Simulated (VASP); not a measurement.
# Ir2Pb2O7: structure and properties in VASP, part 7 of 7

What structure does Ir2Pb2O7 take at this level, and what are its properties? Left out of this account: 1 further run (core levels: core levels are not valid at this level). The start is a computed cell from the Materials Project.

VASP 6.6.1; r2SCAN; plane waves and PAW (Ir, Pb_d, O).

So far. Step 12 (Volume scan with r2SCAN (run 7)): The pressure falls from -7.54 to -10.68 GPa. The parabola predicted -10.56 GPa, +0.12 GPa off. Step 14 (Fit for r2SCAN): The fitted volume lies +0.09 % from the relaxed one. The atoms bear forces along the scan, since they were held; freeing them would lower the modulus. The relaxed cell has a = 10.300 Å (conventional setting).

## (15) Electric field gradients (r2SCAN) (continued)

OUTCAR, selected parts (step 15):

```text
   NELECT =     176.0000    total number of electrons

 E-fermi :   6.2920

 k-point     1 :       0.0000    0.0000    0.0000
  band No.  band energies     occupation
    ...
     84       5.2359      2.00000
     85       5.2359      2.00000
     86       5.7490      2.00000
     87       5.7490      2.00000
     88       5.7490      2.00000
     89       6.3862      0.00772
     90       7.7396      0.00000
     91       7.7396      0.00000
     92       7.7396      0.00000
     93       9.0228      0.00000
    ...

  Total       -0.0003732     -0.0003732     -0.0003732     -0.0000000     -0.0000000     -0.0000000
  in kB       -0.0021888     -0.0021888     -0.0021888     -0.0000000     -0.0000000     -0.0000000
  external PRESSURE =      -0.0021888 kB  Pullay stress =       0.0000000 kB

 POSITION                                       TOTAL-FORCE (eV/Angst)
 -----------------------------------------------------------------------------------
      1.28751      3.86254      3.86254        -0.000000     -0.000000     -0.000000
      3.86254      1.28751      3.86254        -0.000000     -0.000000     -0.000000
      3.86254      3.86254      1.28751        -0.000000     -0.000000     -0.000000
      1.28751      1.28751      1.28751        -0.000000     -0.000000     -0.000000
      6.43757      3.86254      3.86254        -0.000000     -0.000000     -0.000000
      3.86254      6.43757      3.86254        -0.000000     -0.000000     -0.000000
      3.86254      3.86254      6.43757        -0.000000     -0.000000     -0.000000
      6.43757      6.43757      6.43757        -0.000000     -0.000000     -0.000000
      5.15006      5.15006      2.11530        -0.000000     -0.000000     -0.006705
      5.15006      5.15006      8.18481        -0.000000     -0.000000      0.006705
      5.15006      2.11530      5.15006        -0.000000     -0.006705     -0.000000
      5.15006      8.18481      5.15006        -0.000000      0.006705     -0.000000
      2.11530      5.15006      5.15006        -0.006705     -0.000000     -0.000000
      8.18481      5.15006      5.15006         0.006705     -0.000000     -0.000000
      2.57503      2.57503      0.45973        -0.000000     -0.000000      0.006705
      2.57503      2.57503      4.69033        -0.000000     -0.000000     -0.006705
      2.57503      0.45973      2.57503        -0.000000      0.006705     -0.000000
      2.57503      4.69033      2.57503        -0.000000     -0.006705     -0.000000
      0.45973      2.57503      2.57503         0.006705     -0.000000     -0.000000
      4.69033      2.57503      2.57503        -0.006705     -0.000000     -0.000000
      7.72508      7.72508      7.72508        -0.000000     -0.000000     -0.000000
      5.15006      5.15006      5.15006        -0.000000     -0.000000     -0.000000
 -----------------------------------------------------------------------------------
    total drift:                                0.000000      0.000000      0.000000

  FREE ENERGIE OF THE ION-ELECTRON SYSTEM (eV)
  ---------------------------------------------------
  free  energy   TOTEN  =      -542.2442150997 eV

  energy  without entropy=     -542.2441875602  energy(sigma->0) =     -542.24420133

 Electric field gradients after diagonalization (V/A^2)
 (convention: |V_zz| > |V_xx| > |V_yy|)
----------------------------------------------------------------------
 ion       V_xx      V_yy      V_zz     asymmetry (V_yy - V_xx)/ V_zz
----------------------------------------------------------------------
   1     -24.918   -24.915    49.833       0.000
   2     -24.918   -24.915    49.833       0.000
   3     -24.918   -24.915    49.833       0.000
   4     -24.917   -24.917    49.834       0.000
   5     119.287   119.284  -238.571       0.000
   6     119.287   119.284  -238.571       0.000
   7     119.287   119.284  -238.571       0.000
   8     119.284   119.284  -238.567       0.000
   9     -53.499    -5.055    58.553       0.827
  10     -53.495    -5.055    58.550       0.827
  11     -53.499    -5.055    58.553       0.827
  12     -53.495    -5.055    58.550       0.827
  13     -53.499    -5.055    58.553       0.827
  14     -53.495    -5.055    58.550       0.827
  15     -53.499    -5.055    58.553       0.827
  16     -53.495    -5.055    58.550       0.827
  17     -53.499    -5.055    58.553       0.827
  18     -53.495    -5.055    58.550       0.827
  19     -53.499    -5.055    58.553       0.827
  20     -53.495    -5.055    58.550       0.827
  21      -0.003    -0.003     0.007       0.000
  22      -0.003    -0.003     0.007       0.000
----------------------------------------------------------------------

[... 9 parts as in an earlier step ...]

[... 8 further parts left out ...]
```

This step gave:

* SCF cycles: 19
* free energy (TOTEN): -542.2442 eV
* Fermi energy: 6.292 eV
* pressure: -2.19e-4 GPa
* gap on the k-mesh: 0.2080 eV
* least direct gap on the k-mesh: 0.5415 eV

Electric field gradients, by row:

```csv
atom,Vxx (V/Å²),Vyy (V/Å²),Vzz (V/Å²),asymmetry
Ir1,-24.92,-24.91,49.83,0
Ir2,-24.92,-24.91,49.83,0
Ir3,-24.92,-24.91,49.83,0
Ir4,-24.92,-24.92,49.83,0
Pb5,119.3,119.3,-238.6,0
Pb6,119.3,119.3,-238.6,0
Pb7,119.3,119.3,-238.6,0
Pb8,119.3,119.3,-238.6,0
O9,-53.5,-5.055,58.55,0.827
O10,-53.49,-5.055,58.55,0.827
O11,-53.5,-5.055,58.55,0.827
O12,-53.49,-5.055,58.55,0.827
O13,-53.5,-5.055,58.55,0.827
O14,-53.49,-5.055,58.55,0.827
O15,-53.5,-5.055,58.55,0.827
O16,-53.49,-5.055,58.55,0.827
O17,-53.5,-5.055,58.55,0.827
O18,-53.49,-5.055,58.55,0.827
O19,-53.5,-5.055,58.55,0.827
O20,-53.49,-5.055,58.55,0.827
O21,-0.003,-0.003,0.007,-
O22,-0.003,-0.003,0.007,-
```

The largest gradient, -238.57 V/Å², sits on Pb5 and like sites; the stable nuclei of Pb have no quadrupole moment in their ground state, so NMR and NQR don't see it.

## (16) Results

* relaxed volume: 12.42 Å³/atom
* relaxed conventional cell a, b, c: 10.300, 10.300, 10.300 Å
* space group after relaxing, within 0.02 Å: Fd-3m (No. 227)
* band gap: 0.208 eV, indirect (least direct gap of that run 0.542 eV)
* gap among the points of the DOS mesh alone, an upper bound: 0.207 eV
* bulk modulus from the fit: 210 GPa
* volume from the fit: 12.4 Å³/atom
* largest field gradient Vzz: -238.57 V/Å² on Pb5

What this shows: With r2SCAN, Ir2Pb2O7 relaxes to 12.42 Å³/atom in space group Fd-3m (held by the symmetry of the run), has an indirect gap of 0.208 eV and has a bulk modulus of 210 GPa at fixed shape and positions, an upper bound. Bands along the symmetry lines (r2SCAN): The path shows an indirect gap of 0.21 eV (valence top at X, conduction bottom at Γ). The least direct gap is 0.54 eV. Spin-orbit coupling is left out, and with elements this heavy it would split and shift bands near the edges, and it can change the kind of a small gap. No search among competing phases was made, and a listed structure need not be the one stable at ambient conditions. All values are for a static lattice at zero temperature.

Wall times in the study that this comes from, which may hold more runs than are used here (VASP, r2SCAN, Ir2Pb2O7, 22 atoms, cutoff 520 eV), all on 8 MPI ranks of Intel Xeon Platinum 8488C (Sapphire Rapids), shared host:

| run | k-mesh | runs | wall time |
| --- | --- | --- | --- |
| cell relaxation | 4×4×4 | 1 | 7.9 min |
| SCF | 4×4×4 | 8 | 2.7 to 5.1 min each |
| SCF and bands | 4×4×4 | 1 | 29 min |
| SCF and DOS | 6×6×6 | 1 | 6.5 min |
| SCF and field gradients | 4×4×4 | 1 | 3.1 min |

[Lines on the potential files, build, host, timing and source positions are cut from VASP's logs without a mark.]

[Logs are printed without paths, hosts, clocks, repeated set-up lines and the standing remarks that a program may print on its own settings, such as how far it seeks lower states.]

[Hosts, paths, dates, database ids (printed as entryN), source tags and the programs' standing remarks are cut or masked in the printed files.]

[A measured line is paired with the nearest computed mode of its activity, which favours agreement.]

[In band tables of VASP the shares of atoms and orbitals are scaled to a sum of 1 inside the atoms' spheres.]
